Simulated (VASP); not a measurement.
# CaMg (P-6m2) in VASP: single point with r2SCAN

Aim: the single point of CaMg with r2SCAN.

All numbers are computed with VASP 6.6.1; they aren't measurements. Logs are shortened: lines on timing, memory, paths and dates and some standing lists are left out, and cuts for length are marked.

### 1 The cell of the first run

Symmetry: P-6m2, No. 187, hexagonal system. Conventional cell: a = 3.668 Å, b = 3.668 Å, c = 5.622 Å, α = 90.00°, β = 90.00°, γ = 120.00°. Within 4.6 Å of Ca (site symmetry -6m2) lie 6 Mg at 3.52 Å and 6 Ca at 3.67 Å. Within 4.6 Å of Mg (site symmetry -6m2) lie 6 Ca at 3.52 Å and 6 Mg at 3.67 Å.

### 2 Single point, r2SCAN

POSCAR reads:

```
CaMg
1.0
    3.6681185438      0.0000000000      0.0000000000
   -1.8340592719      3.1766838430      0.0000000000
    0.0000000000      0.0000000000      5.6222980000
Ca Mg
1 1
Direct
    0.0000000000      0.0000000000      0.5000000000
    0.6666666667      0.3333333333      0.0000000000
```

INCAR.step1 reads:

```
  PREC = Accurate
  ENCUT = 520
  ISMEAR = 0
  SIGMA = 0.15
  LREAL = False
  LASPH = True
  NELM = 80
  NBANDS = 13
  GGA = PE
  ALGO = Normal
  EDIFF = 1E-4
  LWAVE = True
  LCHARG = False
```

INCAR.step2 reads:

```
  PREC = Accurate
  ENCUT = 520
  EDIFF = 1E-7
  ISMEAR = 0
  SIGMA = 0.15
  LREAL = False
  LASPH = True
  NELM = 80
  ALGO = Normal
  ISIF = 2
  LWAVE = False
  LCHARG = False
  METAGGA = R2SCAN
  LMIXTAU = True
  NBANDS = 13
  ISTART = 1
```

KPOINTS reads:

```
Automatic mesh
0
Gamma
  15 15 8
```

Potentials or basis: VASP PAW PBE potentials, release 64 (Ca_sv, Mg).

Started as:

```sh
$ cat potpaw_PBE.64/Ca_sv/POTCAR potpaw_PBE.64/Mg/POTCAR > POTCAR
$ cp INCAR.step1 INCAR
$ mpirun -np 1 vasp_std > vasp.out
$ cp INCAR.step2 INCAR
$ mpirun -np 1 vasp_std > vasp.out
```

OUTCAR:

```text
PREC = Accurate
   ENCUT = 520
   EDIFF = 1E-7
   ISMEAR = 0
   LREAL = False
   LASPH = True
   NELM = 80
   ISIF = 2
   METAGGA = R2SCAN
   ISTART = 1

 ion  position               nearest neighbor table
   1  0.000  0.000  0.500-
   2  0.667  0.333  0.000-

  LATTYP: Found a hexagonal cell.
 ALAT       =     3.6681185438
 C/A-ratio  =     1.5327470835

  Lattice vectors:

 A1 = (   3.6681185438,   0.0000000000,   0.0000000000)
 A2 = (  -1.8340592719,   3.1766838430,   0.0000000000)
 A3 = (   0.0000000000,   0.0000000000,   5.6222980000)

Analysis of symmetry for initial positions (statically):
=====================================================================
 Subroutine PRICEL returns:
 Original cell was already a primitive cell.

 Routine SETGRP: Setting up the symmetry group for a
 hexagonal supercell.

 Subroutine GETGRP returns: Found 12 space group operations
 (whereof 12 operations were pure point group operations)
 out of a pool of 24 trial point group operations.

The static configuration has the point symmetry D_3h.

Analysis of symmetry for dynamics (positions and initial velocities):
=====================================================================
 Subroutine PRICEL returns:
 Original cell was already a primitive cell.

 Routine SETGRP: Setting up the symmetry group for a
 hexagonal supercell.

 Subroutine GETGRP returns: Found 12 space group operations
 (whereof 12 operations were pure point group operations)
 out of a pool of 24 trial point group operations.

The dynamic configuration has the point symmetry D_3h.

 Subroutine INISYM returns: Found 12 space group operations
 (whereof 12 operations are pure point group operations),
 and found     1 'primitive' translations

----------------------------------------------------------------------------------------

                                     Primitive cell

  volume of cell :      65.5136

  direct lattice vectors                    reciprocal lattice vectors
     3.668118544  0.000000000  0.000000000     0.272619325  0.157396840  0.000000000
    -1.834059272  3.176683843  0.000000000     0.000000000  0.314793681  0.000000000
     0.000000000  0.000000000  5.622298000     0.000000000  0.000000000  0.177863215

  length of vectors
     3.668118544  3.668118544  5.622298000     0.314793681  0.314793681  0.177863215

  position of ions in fractional coordinates (direct lattice)
     0.000000000  0.000000000  0.500000000
     0.666666667  0.333333333  0.000000000

  ion indices of the primitive-cell ions
   primitive index   ion index
                 1           1
                 2           2

----------------------------------------------------------------------------------------

 KPOINTS: Automatic mesh

Automatic generation of k-mesh.
 Grid dimensions read from file:
 generate k-points for:   15   15    8

 Generating k-lattice:

  Cartesian coordinates                     Fractional coordinates (reciprocal lattice)
     0.018174622  0.010493123  0.000000000     0.066666667  0.000000000  0.000000000
     0.000000000  0.020986245  0.000000000     0.000000000  0.066666667  0.000000000
     0.000000000  0.000000000  0.022232902     0.000000000  0.000000000  0.125000000

  Length of vectors
     0.020986245  0.020986245  0.022232902

  Shift w.r.t. Gamma in fractional coordinates (k-lattice)
     0.000000000  0.000000000  0.000000000

 Subroutine IBZKPT returns following result:
 ===========================================

 Found    135 irreducible k-points:

 Following reciprocal coordinates:
            Coordinates               Weight
  0.000000  0.000000  0.000000      1.000000
  0.066667 -0.000000  0.000000      6.000000
  0.133333  0.000000  0.000000      6.000000
  0.200000 -0.000000  0.000000      6.000000
  0.266667  0.000000  0.000000      6.000000
  0.333333  0.000000  0.000000      6.000000
[... 16 lines left out ...]
  0.333333  0.200000  0.000000     12.000000
  0.400000  0.200000  0.000000      6.000000
 [... further k-points ...]
   k-points           NKPTS =    135   k-points in BZ     NKDIM =    135   number of bands    NBANDS=     13
   number of dos      NEDOS =    301   number of ions     NIONS =      2
   total plane-waves  NPLWV =  32928
   dimension x,y,z NGX =    28 NGY =   28 NGZ =   42
   dimension x,y,z NGXF=    56 NGYF=   56 NGZF=   84
   ions per type =               1   1
   NGX,Y,Z   is equivalent  to a cutoff of  12.69, 12.69, 12.42 a.u.
   NGXF,Y,Z  is equivalent  to a cutoff of  25.38, 25.38, 24.84 a.u.
 SYSTEM =  unknown system
   PREC   = accura    normal or accurate (medium, high low for compatibility)
   ISTART =      1    job   : 0-new  1-cont  2-samecut
   ICHARG =      0    charge: 1-file 2-atom 10-const
   ISPIN  =      1    spin polarized calculation?
   LNONCOLLINEAR =      F non collinear calculations
   LSORBIT =      F    spin-orbit coupling
   LASPH  =      T    aspherical Exc in radial PAW
   ENCUT  =  520.0 eV  38.22 Ry    6.18 a.u.   6.82  6.82 10.45*2*pi/ulx,y,z
   NELM   =     80;   NELMIN=  2; NELMDL=  0     # of ELM steps
   EDIFF  = 0.1E-06   stopping-criterion for ELM
   LREAL  =      F    real-space projection
   EDIFFG = 0.1E-05   stopping-criterion for IOM
   NSW    =      0    number of steps for IOM
   IBRION =     -1    ionic relax: 0-MD 1-quasi-New 2-CG
   NFREE  =      0    steps in history (QN), initial steepest desc. (CG)
   ISIF   =      2    stress and relaxation
   ISYM   =      2    0-nonsym 1-usesym 2-fastsym
   POTIM  = 0.5000    time-step for ionic-motion
   TEBEG  =    0.0;   TEEND  =   0.0 temperature during run
   PSTRESS=    0.0 pullay stress
   NELECT =      12.0000    total number of electrons
   NUPDOWN=      -1.0000    fix difference up-down
   EMIN   =  10.00;   EMAX   =-10.00  energy-range for DOS
   EFERMI =   0.00;   METHOD = LEGACY
   ISMEAR =     0;   SIGMA  =   0.15  broadening in eV -4-tet -1-fermi 0-gaus
   EFERMI_NEDOS =   21; number of points for ismear=-14 and -15
   IALGO  =     38    algorithm
   IMIX   =      4    mixing-type and parameters
     AMIX     =   0.40;   BMIX     =  1.00
     AMIX_MAG =   1.60;   BMIX_MAG =  1.00
  volume/ion in A,a.u.               =      32.76       221.05
  Fermi-wavevector in a.u.,A,eV,Ry     =   0.929733  1.756940 11.760919  0.864403
  Thomas-Fermi vector in A             =   2.056047
   LORBIT       =      0    0 simple, 1 ext, 2 COOP (PROOUT), +10 PAW based schemes
   METAGGA = R2SCAN    functional components
   LHFCALC =     F    Hartree Fock is set to
   AEXX    =    0.0000 exact exchange contribution
   IVDW    =     0    specifies the selected vdW correction
   LEPSILON=     F    determine dielectric tensor
   LRPA    =     F    only Hartree local field effects (RPA)
 non-spin polarized calculation
 Gauss-broadening in eV      SIGMA  =   0.15
  energy-cutoff  :      520.00
  volume of cell :       65.51
 maximum number of plane-waves:      1785
 NGX is ok and might be reduce to    28
   NGX = 13   NGY = 13   NGZ = 21

 number of electron      11.9999996 magnetization

 Free energy of the ion-electron system (eV)
  ---------------------------------------------------
  ext. energy  EPLUGINS =         0.00000000
  ---------------------------------------------------
  free energy    TOTEN  =       -11.00534292 eV

  energy without entropy =      -10.99030957  energy(sigma->0) =      -10.99782624

 E-fermi :   2.1157     XC(G=0):  -8.5232

 val. band max:        2.0989816791   @ k =   0.4000   0.1333   0.3750
 cond. band min:       2.1244421487   @ k =   0.3333   0.2667   0.5000
 fundamental gap:      0.0254604696
 Fermi energy:         2.1156568614

 k-point     1 :       0.0000    0.0000    0.0000
  band No.  band energies     occupation
      1     -41.3493      2.00000
      2     -21.4668      2.00000
      3     -21.3769      2.00000
      4     -21.3769      2.00000
      5      -3.3865      2.00000
      6       1.4164      2.00000
      7       1.6471      1.99999
      8       5.0969      0.00000
      9       5.0970      0.00000
     10       6.4381      0.00000
     11       6.4381      0.00000
     12       7.2485      0.00000
     13      11.8065      0.00000

 k-point     2 :       0.0667   -0.0000    0.0000
  band No.  band energies     occupation
      1     -41.3483      2.00000
      2     -21.4653      2.00000
      3     -21.3864      2.00000
      4     -21.3791      2.00000
      5      -3.3108      2.00000
      6       1.4947      2.00000
      7       1.6760      1.99997
      8       4.9709      0.00000
      9       5.1588      0.00000
     10       6.4088      0.00000
     11       6.4282      0.00000
     12       7.2441      0.00000
     13      10.7570      0.00000

 k-point     3 :       0.1333    0.0000    0.0000
  band No.  band energies     occupation
      1     -41.3456      2.00000
      2     -21.4613      2.00000
      3     -21.4130      2.00000
      4     -21.3852      2.00000
      5      -3.0853      2.00000
      6       1.7218      1.99980
      7       1.7613      1.99917
      8       4.6323      0.00000
      9       5.3407      0.00000
     10       6.3275      0.00000
     11       6.3959      0.00000
     12       7.2028      0.00000
     13       9.3872      0.00000
[... 305 lines left out ...]
 k-point    23 :       0.3333    0.2000    0.0000
  band No.  band energies     occupation
      1     -41.3260      2.00000
      2     -21.5609      2.00000
      3     -21.4684      2.00000
      4     -21.4320      2.00000
      5       0.0354      2.00000
      6       1.7714      1.99883
      7       2.8218      0.00000
      8       2.9599      0.00000
      9       4.5991      0.00000
     10       5.3159      0.00000
     11       6.1096      0.00000
     12       7.0861      0.00000
     13       7.5459      0.00000

 k-point    24 :       0.4000    0.2000    0.0000
  band No.  band energies     occupation
      1     -41.3252      2.00000
      2     -21.5651      2.00000
      3     -21.4734      2.00000
      4     -21.4308      2.00000
      5       0.7761      2.00000
      6       1.0286      2.00000
      7       2.8995      0.00000
      8       2.9223      0.00000
      9       4.4584      0.00000
     10       5.5085      0.00000
     11       6.0015      0.00000
     12       7.1592      0.00000
     13       7.4327      0.00000

 [... further k-points ...]

------------------------ aborting loop because EDIFF is reached ----------------------------------------

  FORCE on cell =-STRESS in cart. coord.  units (eV):
  Direction    XX          YY          ZZ          XY          YZ          ZX
  --------------------------------------------------------------------------------------
  -------------------------------------------------------------------------------------
  Total        0.1365926      0.1365926     -0.1190760      0.0000000     -0.0000000      0.0000000
  in kB        3.3404609      3.3404609     -2.9120823      0.0000000     -0.0000000      0.0000000
  external PRESSURE =       1.2562798 kB  Pullay stress =       0.0000000 kB

 VOLUME and BASIS-vectors are now :
 -----------------------------------------------------------------------------
  energy-cutoff  :      520.00
  volume of cell :       65.51
      direct lattice vectors                 reciprocal lattice vectors
     3.668118544  0.000000000  0.000000000     0.272619325  0.157396840  0.000000000
    -1.834059272  3.176683843  0.000000000     0.000000000  0.314793681  0.000000000
     0.000000000  0.000000000  5.622298000     0.000000000  0.000000000  0.177863215

 POSITION                                       TOTAL-FORCE (eV/Angst)
 -----------------------------------------------------------------------------------
      0.00000      0.00000      2.81115         0.000000     -0.000000      0.000000
      1.83406      1.05889      0.00000        -0.000000      0.000000      0.000000
 -----------------------------------------------------------------------------------
    total drift:                                0.000000     -0.000000      0.000000

  FREE ENERGIE OF THE ION-ELECTRON SYSTEM (eV)
  ---------------------------------------------------
  free  energy   TOTEN  =       -11.0053429167 eV

  energy  without entropy=      -10.9903095677  energy(sigma->0) =      -10.99782624
```

It took 8.6 min on 1 thread of Oxide Virtual Turin-like, shared host; peak memory 0.25 GiB.

What came out:

```
Free energy            : -11.0053 eV
Pressure               : 0.1 GPa
Band gap on the k mesh : zero (bands 6 and 7 overlap by 0.84 eV)
```

Stress tensor (GPa, compression positive):
```
 0.33  0.00  0.00
 0.00  0.33  0.00
 0.00  0.00 -0.29
```

Caveat: the PAW data sets were made with another functional, which shifts forces and pressure a little.

The gap in the log of VASP goes by the Fermi energy; the results here count the filled bands.